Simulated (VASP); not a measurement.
# KNaCl2 (R-3m) in VASP: further runs

Runs on KNaCl2. Level: PBEsol. Tasks: single point.

Everything below comes from runs of VASP 6.6.1. Logs are shortened: lines on timing, memory, paths and dates and some standing lists are left out, and cuts for length are marked.

### Step 1. The cell of the first run

Symmetry: R-3m, No. 166, trigonal system. The conventional cell has a = 4.081 Å, b = 4.081 Å, c = 21.625 Å, α = 90.00°, β = 90.00°, γ = 120.00°. Within 4.0 Å of K (site symmetry -3m) lie 6 Cl at 3.03 Å. Na (site symmetry -3m) has 6 Cl at 2.91 Å within 3.8 Å. Cl (site symmetry 3m) has 3 Na at 2.91 Å and 3 K at 3.03 Å within 3.8 Å.

### Step 2. Single point, PBEsol (c/a of the conventional cell at fixed volume 5.2993)

Contents of INCAR:

```
SYSTEM = KNaCl2
PREC = Accurate
ENCUT = 520
EDIFF = 1E-7
ISMEAR = -1
SIGMA = 0.35
LREAL = .False.
LASPH = .True.
NELM = 100
ALGO = Normal
ISIF = 2
LWAVE = .False.
LCHARG = .False.
GGA = PS
NBANDS = 23
```

Contents of KPOINTS:

```
regular mesh
0
Gamma
  6 6 6
  0 0 0
```

Contents of POSCAR:

```
KNaCl2
1.0
    2.0403755157      1.1780113533      7.2083746469
   -2.0403755157      1.1780113533      7.2083746469
    0.0000000000     -2.3560227065      7.2083746469
K Na Cl
1 1 2
Direct
    0.5000000000      0.5000000000      0.5000000000
    0.0000000000      0.0000000000      0.0000000000
    0.7452938125      0.7452938125      0.7452938125
    0.2547061875      0.2547061875      0.2547061875
```

Potentials or basis: VASP PAW PBE potentials, release 64 (K_sv, Na_pv, Cl).

Started as:

```console
cat potpaw_PBE.64/K_sv/POTCAR potpaw_PBE.64/Na_pv/POTCAR potpaw_PBE.64/Cl/POTCAR > POTCAR
mpirun -np 1 vasp_std > vasp.out
```

OUTCAR:

```text
SYSTEM = KNaCl2
   PREC = Accurate
   ENCUT = 520
   EDIFF = 1E-7
   ISMEAR = -1
   LREAL = .False.
   LASPH = .True.
   NELM = 100
   ISIF = 2
   GGA = PS

 ion  position               nearest neighbor table
   1  0.500  0.500  0.500-   4 3.03   4 3.03   3 3.03   3 3.03   4 3.03   3 3.03
   2  0.000  0.000  0.000-
   3  0.745  0.745  0.745-   1 3.03   1 3.03   1 3.03
   4  0.255  0.255  0.255-   1 3.03   1 3.03   1 3.03

  LATTYP: Found a trigonal (rhomboedric) cell.
 ALAT       =     7.5836342240
 COS(alpha) =     0.8552243755

  Lattice vectors:

 A1 = (   2.0403755157,   1.1780113533,   7.2083746469)
 A2 = (  -2.0403755157,   1.1780113533,   7.2083746469)
 A3 = (   0.0000000000,  -2.3560227065,   7.2083746469)

Analysis of symmetry for initial positions (statically):
=====================================================================
 Subroutine PRICEL returns:
 Original cell was already a primitive cell.

 Routine SETGRP: Setting up the symmetry group for a
 trigonal (rhombohedral) supercell.

 Subroutine GETGRP returns: Found 12 space group operations
 (whereof 12 operations were pure point group operations)
 out of a pool of 12 trial point group operations.

The static configuration has the point symmetry D_3d.

Analysis of symmetry for dynamics (positions and initial velocities):
=====================================================================
 Subroutine PRICEL returns:
 Original cell was already a primitive cell.

 Routine SETGRP: Setting up the symmetry group for a
 trigonal (rhombohedral) supercell.

 Subroutine GETGRP returns: Found 12 space group operations
 (whereof 12 operations were pure point group operations)
 out of a pool of 12 trial point group operations.

The dynamic configuration has the point symmetry D_3d.

 Subroutine INISYM returns: Found 12 space group operations
 (whereof 12 operations are pure point group operations),
 and found     1 'primitive' translations

----------------------------------------------------------------------------------------

                                     Primitive cell

  volume of cell :     103.9557

  direct lattice vectors                    reciprocal lattice vectors
     2.040375516  1.178011353  7.208374647     0.245052931  0.141481376  0.046242510
    -2.040375516  1.178011353  7.208374647    -0.245052931  0.141481376  0.046242510
     0.000000000 -2.356022707  7.208374647     0.000000000 -0.282962751  0.046242510

  length of vectors
     7.583634224  7.583634224  7.583634224     0.286716390  0.286716390  0.286716390

  position of ions in fractional coordinates (direct lattice)
     0.500000000  0.500000000  0.500000000
     0.000000000  0.000000000  0.000000000
     0.745293813  0.745293813  0.745293813
     0.254706187  0.254706187  0.254706187

  ion indices of the primitive-cell ions
   primitive index   ion index
                 1           1
                 2           2
                 3           3
                 4           4

----------------------------------------------------------------------------------------

 KPOINTS: regular mesh

Automatic generation of k-mesh.
 Grid dimensions read from file:
 generate k-points for:    6    6    6

 Generating k-lattice:

  Cartesian coordinates                     Fractional coordinates (reciprocal lattice)
     0.040842155  0.023580229  0.007707085     0.166666667  0.000000000  0.000000000
    -0.040842155  0.023580229  0.007707085     0.000000000  0.166666667  0.000000000
     0.000000000 -0.047160459  0.007707085     0.000000000  0.000000000  0.166666667

  Length of vectors
     0.047786065  0.047786065  0.047786065

  Shift w.r.t. Gamma in fractional coordinates (k-lattice)
     0.000000000  0.000000000  0.000000000

 Subroutine IBZKPT returns following result:
 ===========================================

 Found     32 irreducible k-points:

 Following reciprocal coordinates:
            Coordinates               Weight
  0.000000  0.000000  0.000000      1.000000
  0.166667  0.000000  0.000000      6.000000
  0.333333  0.000000  0.000000      6.000000
  0.500000  0.000000  0.000000      3.000000
  0.166667  0.166667  0.000000      6.000000
  0.333333  0.166667  0.000000     12.000000
[... 16 lines left out ...]
  0.500000  0.500000  0.166667      6.000000
 -0.333333  0.500000  0.166667     12.000000
 [... further k-points ...]
   k-points           NKPTS =     32   k-points in BZ     NKDIM =     32   number of bands    NBANDS=     23
   number of dos      NEDOS =    301   number of ions     NIONS =      4
   total plane-waves  NPLWV = 175616
   dimension x,y,z NGX =    56 NGY =   56 NGZ =   56
   dimension x,y,z NGXF=   112 NGYF=  112 NGZF=  112
   ions per type =               1   1   2
   NGX,Y,Z   is equivalent  to a cutoff of  12.28, 12.28, 12.28 a.u.
   NGXF,Y,Z  is equivalent  to a cutoff of  24.55, 24.55, 24.55 a.u.
 SYSTEM =  KNaCl2
   PREC   = accura    normal or accurate (medium, high low for compatibility)
   ISTART =      0    job   : 0-new  1-cont  2-samecut
   ICHARG =      2    charge: 1-file 2-atom 10-const
   ISPIN  =      1    spin polarized calculation?
   LNONCOLLINEAR =      F non collinear calculations
   LSORBIT =      F    spin-orbit coupling
   LASPH  =      T    aspherical Exc in radial PAW
   ENCUT  =  520.0 eV  38.22 Ry    6.18 a.u.  14.10 14.10 14.10*2*pi/ulx,y,z
   NELM   =    100;   NELMIN=  2; NELMDL= -5     # of ELM steps
   EDIFF  = 0.1E-06   stopping-criterion for ELM
   LREAL  =      F    real-space projection
   EDIFFG = 0.1E-05   stopping-criterion for IOM
   NSW    =      0    number of steps for IOM
   IBRION =     -1    ionic relax: 0-MD 1-quasi-New 2-CG
   NFREE  =      0    steps in history (QN), initial steepest desc. (CG)
   ISIF   =      2    stress and relaxation
   ISYM   =      2    0-nonsym 1-usesym 2-fastsym
   POTIM  = 0.5000    time-step for ionic-motion
   TEBEG  =    0.0;   TEEND  =   0.0 temperature during run
   PSTRESS=    0.0 pullay stress
   NELECT =      30.0000    total number of electrons
   NUPDOWN=      -1.0000    fix difference up-down
   EMIN   =  10.00;   EMAX   =-10.00  energy-range for DOS
   EFERMI =   0.00;   METHOD = LEGACY
   ISMEAR =    -1;   SIGMA  =   0.35  broadening in eV -4-tet -1-fermi 0-gaus
   EFERMI_NEDOS =   21; number of points for ismear=-14 and -15
   IALGO  =     38    algorithm
   IMIX   =      4    mixing-type and parameters
     AMIX     =   0.40;   BMIX     =  1.00
     AMIX_MAG =   1.60;   BMIX_MAG =  1.00
  volume/ion in A,a.u.               =      25.99       175.38
  Fermi-wavevector in a.u.,A,eV,Ry     =   1.081847  2.044394 15.924163  1.170393
  Thomas-Fermi vector in A             =   2.217874
   LORBIT       =      0    0 simple, 1 ext, 2 COOP (PROOUT), +10 PAW based schemes
   GGA     = PS    functional components
   LHFCALC =     F    Hartree Fock is set to
   AEXX    =    0.0000 exact exchange contribution
   IVDW    =     0    specifies the selected vdW correction
   LEPSILON=     F    determine dielectric tensor
   LRPA    =     F    only Hartree local field effects (RPA)
 non-spin polarized calculation
  energy-cutoff  :      520.00
  volume of cell :      103.96
 maximum number of plane-waves:      2823
   NGX = 29   NGY = 29   NGZ = 29

 number of electron      30.0000003 magnetization

 Free energy of the ion-electron system (eV)
  ---------------------------------------------------
  ext. energy  EPLUGINS =         0.00000000
  ---------------------------------------------------
  free energy    TOTEN  =       -13.91359817 eV

  energy without entropy =      -13.91136417  energy(sigma->0) =      -13.91248117

 E-fermi :   1.9299     XC(G=0):  -8.1260

 val. band max:       -1.2143298197   @ k =   0.0000   0.0000   0.0000
 cond. band min:       3.7009079686   @ k =   0.0000   0.0000   0.0000
 fundamental gap:      4.9152377883
 Fermi energy:         1.9298971622

 k-point     1 :       0.0000    0.0000    0.0000
  band No.  band energies     occupation
      1     -28.2023      2.00000
      2     -22.0773      2.00000
      3     -22.0707      2.00000
      4     -22.0707      2.00000
      5     -13.7144      2.00000
      6     -13.6476      2.00000
[... 15 lines left out ...]
     22       8.8768      0.00000
     23       8.8768      0.00000

 k-point     2 :       0.1667    0.0000    0.0000
  band No.  band energies     occupation
      1     -28.1969      2.00000
      2     -22.0763      2.00000
      3     -22.0743      2.00000
      4     -22.0714      2.00000
      5     -13.6574      2.00000
      6     -13.6343      2.00000
[... 15 lines left out ...]
     22       8.8094      0.00000
     23       9.0498      0.00000

 k-point     3 :       0.3333    0.0000    0.0000
  band No.  band energies     occupation
      1     -28.1861      2.00000
      2     -22.0816      2.00000
      3     -22.0741      2.00000
      4     -22.0729      2.00000
      5     -13.6243      2.00000
      6     -13.5188      2.00000
[... 15 lines left out ...]
     22       9.1196      0.00000
     23       9.3079      0.00000

 k-point     4 :       0.5000    0.0000    0.0000
  band No.  band energies     occupation
      1     -28.1807      2.00000
      2     -22.0852      2.00000
      3     -22.0737      2.00000
      4     -22.0731      2.00000
      5     -13.6252      2.00000
      6     -13.4364      2.00000
[... 15 lines left out ...]
     22       9.1664      0.00000
     23       9.5348      0.00000

 k-point     5 :       0.1667    0.1667    0.0000
  band No.  band energies     occupation
      1     -28.1969      2.00000
      2     -22.0763      2.00000
      3     -22.0743      2.00000
      4     -22.0714      2.00000
      5     -13.6883      2.00000
      6     -13.6020      2.00000
[... 15 lines left out ...]
     22       8.9427      0.00000
     23       8.9713      0.00000

 k-point     6 :       0.3333    0.1667    0.0000
  band No.  band energies     occupation
      1     -28.1888      2.00000
      2     -22.0790      2.00000
      3     -22.0748      2.00000
      4     -22.0731      2.00000
      5     -13.6245      2.00000
      6     -13.5571      2.00000
[... 15 lines left out ...]
     22       9.2345      0.00000
     23       9.3405      0.00000

 k-point     7 :       0.5000    0.1667    0.0000
  band No.  band energies     occupation
      1     -28.1807      2.00000
      2     -22.0832      2.00000
      3     -22.0757      2.00000
      4     -22.0731      2.00000
      5     -13.5844      2.00000
      6     -13.4821      2.00000
[... 353 lines left out ...]
     22       9.3082      0.00000
     23       9.5441      0.00000

 k-point    21 :      -0.3333    0.3333    0.1667
  band No.  band energies     occupation
      1     -28.1807      2.00000
      2     -22.0832      2.00000
      3     -22.0757      2.00000
      4     -22.0731      2.00000
      5     -13.5814      2.00000
      6     -13.4858      2.00000
[... 15 lines left out ...]
     22       9.6164      0.00000
     23       9.8675      0.00000

 k-point    22 :      -0.1667    0.3333    0.1667
  band No.  band energies     occupation
      1     -28.1807      2.00000
      2     -22.0832      2.00000
      3     -22.0757      2.00000
      4     -22.0731      2.00000
      5     -13.6045      2.00000
      6     -13.4591      2.00000
[... 15 lines left out ...]
     22       9.5602      0.00000
     23       9.7436      0.00000

 k-point    23 :       0.5000    0.5000    0.1667
  band No.  band energies     occupation
      1     -28.1861      2.00000
      2     -22.0816      2.00000
      3     -22.0741      2.00000
      4     -22.0729      2.00000
      5     -13.6405      2.00000
      6     -13.5020      2.00000
[... 15 lines left out ...]
     22       9.2621      0.00000
     23       9.4271      0.00000

 k-point    24 :      -0.3333    0.5000    0.1667
  band No.  band energies     occupation
      1     -28.1807      2.00000
      2     -22.0832      2.00000
      3     -22.0757      2.00000
      4     -22.0731      2.00000
      5     -13.5917      2.00000
      6     -13.4743      2.00000
[... 15 lines left out ...]
     22       9.3468      0.00000
     23       9.9359      0.00000

 [... further k-points ...]

------------------------ aborting loop because EDIFF is reached ----------------------------------------

  FORCE on cell =-STRESS in cart. coord.  units (eV):
  Direction    XX          YY          ZZ          XY          YZ          ZX
  --------------------------------------------------------------------------------------
  -------------------------------------------------------------------------------------
  Total        0.3804739      0.3804739     -0.4670762      0.0000000     -0.0000000      0.0000000
  in kB        5.8639092      5.8639092     -7.1986352      0.0000000     -0.0000000      0.0000000
  external PRESSURE =       1.5097278 kB  Pullay stress =       0.0000000 kB

 VOLUME and BASIS-vectors are now :
 -----------------------------------------------------------------------------
  energy-cutoff  :      520.00
  volume of cell :      103.96
      direct lattice vectors                 reciprocal lattice vectors
     2.040375516  1.178011353  7.208374647     0.245052931  0.141481376  0.046242510
    -2.040375516  1.178011353  7.208374647    -0.245052931  0.141481376  0.046242510
     0.000000000 -2.356022707  7.208374647     0.000000000 -0.282962751  0.046242510

 POSITION                                       TOTAL-FORCE (eV/Angst)
 -----------------------------------------------------------------------------------
      0.00000      0.00000     10.81256        -0.000000      0.000000     -0.000000
      0.00000      0.00000      0.00000         0.000000      0.000000      0.000000
      0.00000      0.00000     16.11707        -0.000000     -0.000000     -0.293536
      0.00000      0.00000      5.50805        -0.000000      0.000000      0.293536
 -----------------------------------------------------------------------------------
    total drift:                                0.000000      0.000000     -0.000000

  FREE ENERGIE OF THE ION-ELECTRON SYSTEM (eV)
  ---------------------------------------------------
  free  energy   TOTEN  =       -13.9135981663 eV

  energy  without entropy=      -13.9113641742  energy(sigma->0) =      -13.91248117
```

It took 3.6 min on 1 thread of AMD EPYC 7R43 (Zen 3), shared host; peak memory 0.38 GiB.

Results:

```
Free energy            : -13.9136 eV
Pressure               : 0.2 GPa
Largest force          : 0.294 eV/Å
Band gap on the k mesh : 4.92 eV, direct
```

Forces on the atoms (eV/Å):
```
K    0.000  0.000  0.000
Na   0.000  0.000  0.000
Cl   0.000  0.000 -0.294
Cl   0.000  0.000  0.294
```

Caveat: the PAW data sets were made with another functional, which shifts forces and pressure a little. A k mesh can miss the band edges.

### Step 3. Single point, PBEsol (c/a of the conventional cell at fixed volume 5.2993)

Contents of INCAR:

```
  ALGO = Normal
  EDIFF = 1E-6
  ENCUT = 520
  GGA = PS
  ISIF = 2
  ISMEAR = -1
  LASPH = True
  LCHARG = True
  LELF = True
  LREAL = False
  LVHAR = True
  LWAVE = False
  NBANDS = 23
  NELM = 60
  PREC = Accurate
  SIGMA = 0.35
```

Contents of KPOINTS:

```
k-points
0
Gamma
  6 6 6
```

POSCAR, as its differences from that of step 2:

```diff
@@ -10,3 +10,3 @@
     0.0000000000      0.0000000000      0.0000000000
-    0.7452938125      0.7452938125      0.7452938125
-    0.2547061875      0.2547061875      0.2547061875
+    0.7372511549      0.7372511549      0.7372511549
+    0.2627488451      0.2627488451      0.2627488451
```

Potentials or basis: VASP PAW PBE potentials, release 64 (K_sv, Na_pv, Cl).

Started as:

```console
cat potpaw_PBE.64/K_sv/POTCAR potpaw_PBE.64/Na_pv/POTCAR potpaw_PBE.64/Cl/POTCAR > POTCAR
mpirun -np 1 vasp_std > vasp.out
```

It took 3.1 min on 1 thread of AMD EPYC 7R43 (Zen 3), shared host; peak memory 0.42 GiB.

It converged, with:

```
Free energy            : -13.9101 eV
Pressure               : -0.1 GPa
Largest force          : 0.314 eV/Å
Band gap on the k mesh : 4.79 eV, direct
```

Forces in eV/Å, atoms in the order of the input:
```
K    0.000  0.000  0.000
Na   0.000  0.000  0.000
Cl   0.000  0.000  0.314
Cl   0.000  0.000 -0.314
```

Stress tensor (GPa, compression positive):
```
 0.42  0.00  0.00
 0.00  0.42  0.00
 0.00  0.00 -1.21
```

Levels at points of the mesh, in eV from the valence-band top:
```
           k point  band 11  band 12  band 13  band 14  band 15  band 16  band 17  band 18  band 19  band 20
(0.00, 0.00, 0.00)    -0.28    -0.28    -0.14     0.00     0.00     4.79     7.24     7.45     8.85     8.85
(0.50, 0.00, 0.00)    -1.43    -0.79    -0.55    -0.44    -0.23     6.73     7.89     8.03     9.06     9.47
(0.50, 0.50, 0.00)    -1.33    -0.53    -0.49    -0.48    -0.31     6.42     7.21     7.79     9.78    10.31
(0.50, 0.50, 0.50)    -0.73    -0.19    -0.19    -0.10    -0.10     5.95     6.37     7.15     9.05     9.05
```

Caveat: the PAW data sets were made with another functional, which shifts forces and pressure a little. A k mesh can miss the band edges.

### Step 4. Single point, PBEsol (c/a of the conventional cell at fixed volume 3.9745)

Contents of INCAR:

```
PREC     = Accurate       # precision mode
ENCUT    = 520            # plane-wave cutoff, eV
EDIFF    = 1E-7           # SCF threshold, eV
ISMEAR   = -1             # smearing method
SIGMA    = 0.35           # smearing width, eV
LREAL    = False          # projectors in reciprocal space
LASPH    = True           # aspherical terms in the spheres
NELM     = 80             # most SCF steps
ALGO     = Normal         # electronic algorithm
ISIF     = 2              # what is computed and relaxed
LWAVE    = False          # write WAVECAR
LCHARG   = False          # write CHGCAR
GGA      = PS             # functional
NBANDS   = 23             # bands
```

Contents of KPOINTS:

```
regular mesh
0
Gamma
  6 6 6
```

Contents of POSCAR:

```
KNaCl2
1.0
    2.2457191291      1.2965665437      5.9504071192
   -2.2457191291      1.2965665437      5.9504071192
    0.0000000000     -2.5931330875      5.9504071192
K Na Cl
1 1 2
Direct
    0.5000000000      0.5000000000      0.5000000000
    0.0000000000      0.0000000000      0.0000000000
    0.7292036696      0.7292036696      0.7292036696
    0.2707963304      0.2707963304      0.2707963304
```

Started as:

```console
cat potpaw_PBE.64/K_sv/POTCAR potpaw_PBE.64/Na_pv/POTCAR potpaw_PBE.64/Cl/POTCAR > POTCAR
mpirun -np 1 vasp_std > vasp.out
```

Wall time 1.8 min (1 thread of AMD EPYC 7R43 (Zen 3), shared host); peak memory 0.31 GiB.

Results (log left out):

```yaml
Free_energy: -13.6848 eV
Pressure: 0.0 GPa
Largest_force: 0.657 eV/Å
Band_gap_on_the_k_mesh: 4.46 eV, direct
```

Forces in eV/Å, atoms in the order of the input:
```
K    0.000  0.000  0.000
Na   0.000  0.000  0.000
Cl   0.000  0.000  0.657
Cl   0.000  0.000 -0.657
```

Stress tensor (GPa, compression positive):
```
-0.60  0.00  0.00
 0.00 -0.60  0.00
 0.00  0.00  1.13
```

Levels at points of the mesh, in eV from the valence-band top:
| k point | band 13 | band 14 | band 15 | band 16 | band 17 | band 18 |
| --- | --- | --- | --- | --- | --- | --- |
| (0.00, 0.00, 0.00) | -0.28 | -0.28 | 0.00 | 4.46 | 6.97 | 8.06 |
| (0.50, 0.00, 0.00) | -0.52 | -0.37 | -0.33 | 6.76 | 7.28 | 7.85 |
| (0.50, 0.50, 0.00) | -0.37 | -0.18 | -0.12 | 6.23 | 6.91 | 7.60 |
| (0.50, 0.50, 0.50) | -0.70 | -0.45 | -0.45 | 6.17 | 6.18 | 7.17 |

Caveat: the PAW data sets were made with another functional, which shifts forces and pressure a little.
